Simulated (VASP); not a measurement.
# InAg3 (Pm-3m) in VASP: single point with PBEsol+D3(BJ)

Aim: the single point of InAg3 with PBEsol+D3(BJ).

Program: VASP 6.6.1. These are calculated values, not measurements. Logs are shortened: lines on timing, memory, paths and dates and some standing lists are left out, and cuts for length are marked.

## 1. Starting point

It takes space group Pm-3m (No. 221, cubic). The conventional cell has a = 4.144 Å, b = 4.144 Å, c = 4.144 Å, α = 90.00°, β = 90.00°, γ = 90.00°. Around In (site symmetry m-3m) lie 12 Ag at 2.93 Å. Around Ag (site symmetry 4/mmm) lie 4 In at 2.93 Å and 8 Ag at 2.93 Å.

## 2. Single point, PBEsol+D3(BJ)

The input, INCAR:

```
SYSTEM = InAg3
PREC     = Accurate       ! precision mode
ENCUT    = 520            ! plane-wave cutoff, eV
EDIFF    = 1E-6           ! SCF threshold, eV
ISMEAR   = 1              ! smearing method
SIGMA    = 0.1            ! smearing width, eV
LREAL    = .FALSE.        ! projectors in reciprocal space
LASPH    = .TRUE.         ! aspherical terms in the spheres
NELM     = 80             ! most SCF steps
ALGO     = Normal         ! electronic algorithm
ISIF     = 2              ! what is computed and relaxed
LWAVE    = .FALSE.        ! write WAVECAR
LCHARG   = .FALSE.        ! write CHGCAR
GGA      = PS             ! functional
IVDW     = 12             ! dispersion correction
NBANDS   = 31             ! bands
```

The input, KPOINTS:

```
Automatic mesh
0
G
  6 6 6
  0 0 0
```

The input, POSCAR:

```
InAg3
1.0
    4.1440000000      0.0000000000      0.0000000000
    0.0000000000      4.1440000000      0.0000000000
    0.0000000000      0.0000000000      4.1440000000
In Ag
1 3
Direct
    0.0000000000      0.0000000000      0.0000000000
    0.0000000000      0.5000000000      0.5000000000
    0.5000000000      0.0000000000      0.5000000000
    0.5000000000      0.5000000000      0.0000000000
```

Potentials or basis: VASP PAW PBE potentials, release 64 (In_d, Ag).

Launch:

```sh
$ cat potpaw_PBE.64/In_d/POTCAR potpaw_PBE.64/Ag/POTCAR > POTCAR
$ mpirun -np 1 vasp_std > vasp.out
```

OUTCAR:

```text
SYSTEM = InAg3
   PREC = Accurate
   ENCUT = 520
   EDIFF = 1E-6
   ISMEAR = 1
   LREAL = .FALSE.
   LASPH = .TRUE.
   NELM = 80
   ISIF = 2
   GGA = PS
   IVDW = 12
 IVDW          = 12

 ion  position               nearest neighbor table
   1  0.000  0.000  0.000-   2 2.93   3 2.93   4 2.93   2 2.93   3 2.93   2 2.93   4 2.93   2 2.93
                             3 2.93   4 2.93   3 2.93   4 2.93
   2  0.000  0.500  0.500-   1 2.93   3 2.93   4 2.93   1 2.93   4 2.93   1 2.93   3 2.93   1 2.93
                             3 2.93   4 2.93   4 2.93   3 2.93
   3  0.500  0.000  0.500-   1 2.93   2 2.93   4 2.93   1 2.93   4 2.93   2 2.93   4 2.93   4 2.93
                             1 2.93   2 2.93   1 2.93   2 2.93
   4  0.500  0.500  0.000-   1 2.93   2 2.93   3 2.93   2 2.93   3 2.93   1 2.93   3 2.93   3 2.93
                             1 2.93   2 2.93   2 2.93   1 2.93

  LATTYP: Found a simple cubic cell.
 ALAT       =     4.1440000000

  Lattice vectors:

 A1 = (   4.1440000000,   0.0000000000,   0.0000000000)
 A2 = (   0.0000000000,   4.1440000000,   0.0000000000)
 A3 = (   0.0000000000,   0.0000000000,   4.1440000000)

Analysis of symmetry for initial positions (statically):
=====================================================================
 Subroutine PRICEL returns:
 Original cell was already a primitive cell.

 Routine SETGRP: Setting up the symmetry group for a
 simple cubic supercell.

 Subroutine GETGRP returns: Found 48 space group operations
 (whereof 48 operations were pure point group operations)
 out of a pool of 48 trial point group operations.

The static configuration has the point symmetry O_h .

Analysis of symmetry for dynamics (positions and initial velocities):
=====================================================================
 Subroutine PRICEL returns:
 Original cell was already a primitive cell.

 Routine SETGRP: Setting up the symmetry group for a
 simple cubic supercell.

 Subroutine GETGRP returns: Found 48 space group operations
 (whereof 48 operations were pure point group operations)
 out of a pool of 48 trial point group operations.

The dynamic configuration has the point symmetry O_h .

 Subroutine INISYM returns: Found 48 space group operations
 (whereof 48 operations are pure point group operations),
 and found     1 'primitive' translations

----------------------------------------------------------------------------------------

                                     Primitive cell

  volume of cell :      71.1638

  direct lattice vectors                    reciprocal lattice vectors
     4.144000000  0.000000000  0.000000000     0.241312741  0.000000000  0.000000000
     0.000000000  4.144000000  0.000000000     0.000000000  0.241312741  0.000000000
     0.000000000  0.000000000  4.144000000     0.000000000  0.000000000  0.241312741

  length of vectors
     4.144000000  4.144000000  4.144000000     0.241312741  0.241312741  0.241312741

  position of ions in fractional coordinates (direct lattice)
     0.000000000  0.000000000  0.000000000
     0.000000000  0.500000000  0.500000000
     0.500000000  0.000000000  0.500000000
     0.500000000  0.500000000  0.000000000

  ion indices of the primitive-cell ions
   primitive index   ion index
                 1           1
                 2           2
                 3           3
                 4           4

----------------------------------------------------------------------------------------

 KPOINTS: Automatic mesh

Automatic generation of k-mesh.
 Grid dimensions read from file:
 generate k-points for:    6    6    6

 Generating k-lattice:

  Cartesian coordinates                     Fractional coordinates (reciprocal lattice)
     0.040218790  0.000000000  0.000000000     0.166666667  0.000000000  0.000000000
     0.000000000  0.040218790  0.000000000     0.000000000  0.166666667  0.000000000
     0.000000000  0.000000000  0.040218790     0.000000000  0.000000000  0.166666667

  Length of vectors
     0.040218790  0.040218790  0.040218790

  Shift w.r.t. Gamma in fractional coordinates (k-lattice)
     0.000000000  0.000000000  0.000000000

 Subroutine IBZKPT returns following result:
 ===========================================

 Found     20 irreducible k-points:

 Following reciprocal coordinates:
            Coordinates               Weight
  0.000000  0.000000  0.000000      1.000000
  0.166667  0.000000  0.000000      6.000000
  0.333333  0.000000  0.000000      6.000000
  0.500000  0.000000  0.000000      3.000000
  0.166667  0.166667  0.000000     12.000000
  0.333333  0.166667  0.000000     24.000000
[... 12 lines left out ...]
  0.500000  0.500000  0.333333      6.000000
  0.500000  0.500000  0.500000      1.000000
   k-points           NKPTS =     20   k-points in BZ     NKDIM =     20   number of bands    NBANDS=     31
   number of dos      NEDOS =    301   number of ions     NIONS =      4
   total plane-waves  NPLWV =  32768
   dimension x,y,z NGX =    32 NGY =   32 NGZ =   32
   dimension x,y,z NGXF=    64 NGYF=   64 NGZF=   64
   ions per type =               1   3
   NGX,Y,Z   is equivalent  to a cutoff of  12.84, 12.84, 12.84 a.u.
   NGXF,Y,Z  is equivalent  to a cutoff of  25.68, 25.68, 25.68 a.u.
 SYSTEM =  InAg3
   PREC   = accura    normal or accurate (medium, high low for compatibility)
   ISTART =      0    job   : 0-new  1-cont  2-samecut
   ICHARG =      2    charge: 1-file 2-atom 10-const
   ISPIN  =      1    spin polarized calculation?
   LNONCOLLINEAR =      F non collinear calculations
   LSORBIT =      F    spin-orbit coupling
   LASPH  =      T    aspherical Exc in radial PAW
   ENCUT  =  520.0 eV  38.22 Ry    6.18 a.u.   7.71  7.71  7.71*2*pi/ulx,y,z
   NELM   =     80;   NELMIN=  2; NELMDL= -5     # of ELM steps
   EDIFF  = 0.1E-05   stopping-criterion for ELM
   LREAL  =      F    real-space projection
   EDIFFG = 0.1E-04   stopping-criterion for IOM
   NSW    =      0    number of steps for IOM
   IBRION =     -1    ionic relax: 0-MD 1-quasi-New 2-CG
   NFREE  =      0    steps in history (QN), initial steepest desc. (CG)
   ISIF   =      2    stress and relaxation
   ISYM   =      2    0-nonsym 1-usesym 2-fastsym
   POTIM  = 0.5000    time-step for ionic-motion
   TEBEG  =    0.0;   TEEND  =   0.0 temperature during run
   PSTRESS=    0.0 pullay stress
   NELECT =      46.0000    total number of electrons
   NUPDOWN=      -1.0000    fix difference up-down
   EMIN   =  10.00;   EMAX   =-10.00  energy-range for DOS
   EFERMI =   0.00;   METHOD = LEGACY
   ISMEAR =     1;   SIGMA  =   0.10  broadening in eV -4-tet -1-fermi 0-gaus
   EFERMI_NEDOS =   21; number of points for ismear=-14 and -15
   IALGO  =     38    algorithm
   IMIX   =      4    mixing-type and parameters
     AMIX     =   0.40;   BMIX     =  1.00
     AMIX_MAG =   1.60;   BMIX_MAG =  1.00
  volume/ion in A,a.u.               =      17.79       120.06
  Fermi-wavevector in a.u.,A,eV,Ry     =   1.415493  2.674894 27.260907  2.003620
  Thomas-Fermi vector in A             =   2.536926
   LORBIT       =      0    0 simple, 1 ext, 2 COOP (PROOUT), +10 PAW based schemes
   GGA     = PS    functional components
   LHFCALC =     F    Hartree Fock is set to
   AEXX    =    0.0000 exact exchange contribution
   IVDW    =    12    specifies the selected vdW correction
   LEPSILON=     F    determine dielectric tensor
   LRPA    =     F    only Hartree local field effects (RPA)
 non-spin polarized calculation
 Methfessel and Paxton  Order N= 1 SIGMA  =   0.10
  energy-cutoff  :      520.00
  volume of cell :       71.16
 maximum number of plane-waves:      1936
 NGX is ok and might be reduce to    32
   NGX = 15   NGY = 15   NGZ = 15

 number of electron      46.0000002 magnetization

 Free energy of the ion-electron system (eV)
  ---------------------------------------------------
  ext. energy  EPLUGINS =         0.00000000
  ---------------------------------------------------
  free energy    TOTEN  =       -13.14840109 eV

  energy without entropy =      -13.14763037  energy(sigma->0) =      -13.14814418

 E-fermi :   9.2078     XC(G=0): -12.2394

 val. band max:        9.0461542228   @ k =   0.5000   0.3333   0.1667
 cond. band min:       9.2482843955   @ k =   0.3333   0.1667   0.0000
 fundamental gap:      0.2021301727
 Fermi energy:         9.2078195704

 k-point     1 :       0.0000    0.0000    0.0000
  band No.  band energies     occupation
      1      -5.6004      2.00000
      2      -5.6004      2.00000
      3      -5.5629      2.00000
      4      -5.5629      2.00000
      5      -5.5629      2.00000
      6      -0.3005      2.00000
[... 23 lines left out ...]
     30      17.3163      0.00000
     31      18.4572      0.00000

 k-point     2 :       0.1667    0.0000    0.0000
  band No.  band energies     occupation
      1      -5.5938      2.00000
      2      -5.5793      2.00000
      3      -5.5610      2.00000
      4      -5.5579      2.00000
      5      -5.5579      2.00000
      6      -0.0372      2.00000
[... 23 lines left out ...]
     30      16.7983      0.00000
     31      17.4870      0.00000

 k-point     3 :       0.3333    0.0000    0.0000
  band No.  band energies     occupation
      1      -5.5808      2.00000
      2      -5.5574      2.00000
      3      -5.5479      2.00000
      4      -5.5479      2.00000
      5      -5.5371      2.00000
      6       0.7069      2.00000
[... 23 lines left out ...]
     30      16.0002      0.00000
     31      18.9691      0.00000

 k-point     4 :       0.5000    0.0000    0.0000
  band No.  band energies     occupation
      1      -5.5744      2.00000
      2      -5.5555      2.00000
      3      -5.5428      2.00000
      4      -5.5428      2.00000
      5      -5.5160      2.00000
      6       1.4715      2.00000
[... 499 lines left out ...]
     30      20.5918      0.00000
     31      21.6328      0.00000

 k-point    19 :       0.5000    0.5000    0.3333
  band No.  band energies     occupation
      1      -5.5960      2.00000
      2      -5.5837      2.00000
      3      -5.5837      2.00000
      4      -5.4961      2.00000
      5      -5.4774      2.00000
      6       1.4676      2.00000
[... 23 lines left out ...]
     30      22.4430      0.00000
     31      22.4437      0.00000

 k-point    20 :       0.5000    0.5000    0.5000
  band No.  band energies     occupation
      1      -5.5974      2.00000
      2      -5.5974      2.00000
      3      -5.5974      2.00000
      4      -5.4809      2.00000
      5      -5.4809      2.00000
      6       1.3372      2.00000
[... 23 lines left out ...]
     30      22.6282      0.00000
     31      22.6282      0.00000

------------------------ aborting loop because EDIFF is reached ----------------------------------------

 Edisp (eV)   -2.10057

 E8    (eV) :    -1.4271

  FORCE on cell =-STRESS in cart. coord.  units (eV):
  Direction    XX          YY          ZZ          XY          YZ          ZX
  --------------------------------------------------------------------------------------
  -------------------------------------------------------------------------------------
  Total      -2.46781    -2.46781    -2.46781     0.00000     0.00000    -0.00000
  in kB     -55.56004   -55.56004   -55.56004     0.00000     0.00000    -0.00000
  external pressure =      -55.56 kB  Pullay stress =        0.00 kB

 VOLUME and BASIS-vectors are now :
 -----------------------------------------------------------------------------
  energy-cutoff  :      520.00
  volume of cell :       71.16
      direct lattice vectors                 reciprocal lattice vectors
     4.144000000  0.000000000  0.000000000     0.241312741  0.000000000  0.000000000
     0.000000000  4.144000000  0.000000000     0.000000000  0.241312741  0.000000000
     0.000000000  0.000000000  4.144000000     0.000000000  0.000000000  0.241312741

 POSITION                                       TOTAL-FORCE (eV/Angst)
 -----------------------------------------------------------------------------------
      0.00000      0.00000      0.00000         0.000000      0.000000      0.000000
      0.00000      2.07200      2.07200         0.000000      0.000000      0.000000
      2.07200      0.00000      2.07200         0.000000      0.000000      0.000000
      2.07200      2.07200      0.00000         0.000000      0.000000      0.000000
 -----------------------------------------------------------------------------------
    total drift:                                0.000000     -0.000000     -0.000000

  FREE ENERGIE OF THE ION-ELECTRON SYSTEM (eV)
  ---------------------------------------------------
  free  energy   TOTEN  =       -15.2489691692 eV

  energy  without entropy=      -15.2481984504  energy(sigma->0) =      -15.24871226
```

It took 22 s on 1 thread of Intel Xeon Platinum 8375C at 2.90GHz (Ice Lake), shared host; peak memory 0.2 GiB.

What came out:

```yaml
Free_energy: -15.2490 eV
Pressure: -5.6 GPa
Band_gap_on_the_k_mesh: none (metal or under the smearing width)
Dispersion_energy_per_atom: -0.525 eV
```

Levels at points of the mesh, in eV from the Fermi level:
| k point | band 19 | band 20 | band 21 | band 22 | band 23 | band 24 | band 25 | band 26 | band 27 | band 28 |
| --- | --- | --- | --- | --- | --- | --- | --- | --- | --- | --- |
| (0.00, 0.00, 0.00) | -3.30 | -3.30 | -3.30 | -0.31 | -0.31 | -0.31 | 3.02 | 4.74 | 4.74 | 8.11 |
| (0.50, 0.00, 0.00) | -4.34 | -4.32 | -3.89 | -3.30 | 3.21 | 3.21 | 3.36 | 4.28 | 4.28 | 5.65 |
| (0.50, 0.50, 0.00) | -4.37 | -4.23 | -3.18 | -2.59 | -1.73 | -1.73 | 5.54 | 5.55 | 6.96 | 6.96 |
| (0.50, 0.50, 0.50) | -3.52 | -3.52 | -2.42 | -2.42 | -2.42 | -0.85 | -0.44 | 1.94 | 1.94 | 1.94 |

Caveat: three body term missing; the PAW data sets were made with another functional, which shifts forces and pressure a little; pairwise dispersion overbinds metals, which lowers pressure and volume.
